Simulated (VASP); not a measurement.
```yaml
crystal:
  lattice:
    - [-2.82425, 2.82425, 5.23640]
    - [2.82425, -2.82425, 5.23640]
    - [2.82425, 2.82425, -5.23640]
  atoms:
    - { symbol: Ga, position: [0.50000, 0.50000, 0.00000] }
    - { symbol: Ga, position: [0.25000, 0.75000, 0.50000] }
    - { symbol: Ag, position: [0.00000, 0.00000, 0.00000] }
    - { symbol: Ag, position: [0.75000, 0.25000, 0.50000] }
    - { symbol: S, position: [0.87500, 0.84307, 0.46807] }
    - { symbol: S, position: [0.15693, 0.62500, 0.03193] }
    - { symbol: S, position: [0.37500, 0.40693, 0.53193] }
    - { symbol: S, position: [0.59307, 0.12500, 0.96807] }
```

Level of theory: PBEsol GGA, VASP's PBE PAW potentials (set 64) (plane waves; VASP 6.6.1). Numerical set-up: 400 eV cut-off, Gaussian smearing of 0.050 eV, potentials Ga_d Ag S.

Problem. Give the energies of bands 29 to 42 at the high-symmetry points, in eV from the valence-band maximum.

Solution. 
| band | Γ | X | P | N | M | S | R |
|---|---|---|---|---|---|---|---|
| 29 | -2.71 | -2.49 | -2.38 | -2.79 | -2.78 | -2.70 | -2.60 |
| 30 | -2.41 | -2.49 | -2.38 | -2.64 | -2.78 | -2.51 | -2.60 |
| 31 | -1.97 | -1.50 | -1.43 | -2.19 | -1.46 | -2.26 | -1.72 |
| 32 | -1.97 | -1.50 | -1.43 | -1.62 | -1.46 | -1.81 | -1.72 |
| 33 | -1.85 | -0.82 | -0.94 | -1.56 | -1.21 | -1.55 | -0.91 |
| 34 | -0.26 | -0.82 | -0.94 | -1.53 | -1.21 | -1.52 | -0.91 |
| 35 | -0.26 | -0.51 | -0.64 | -0.86 | -0.92 | -0.68 | -0.63 |
| 36 | 0.00 | -0.51 | -0.64 | -0.40 | -0.92 | -0.33 | -0.63 |
| 37 | 0.96 | 2.19 | 2.54 | 2.81 | 2.97 | 2.79 | 2.44 |
| 38 | 2.60 | 2.19 | 2.54 | 3.25 | 2.97 | 3.20 | 2.44 |
| 39 | 3.39 | 3.97 | 3.61 | 3.92 | 2.99 | 3.20 | 4.24 |
| 40 | 4.70 | 3.97 | 3.61 | 4.65 | 2.99 | 4.07 | 4.24 |
| 41 | 4.82 | 5.19 | 5.24 | 4.79 | 3.67 | 4.62 | 4.57 |
| 42 | 4.82 | 5.19 | 5.29 | 5.12 | 3.67 | 4.72 | 4.57 |

The gap is direct, 0.96 eV, from the valence maximum at Γ to the conduction minimum at Γ.

Measured: gap 2.73 eV (computed value off by -1.77 eV), as given by Arghya Ghosh et al., Physical Review B (2024), arXiv:2401.16805.

The compound is AgGaS2 in the chalcopyrite structure. It was relaxed first.
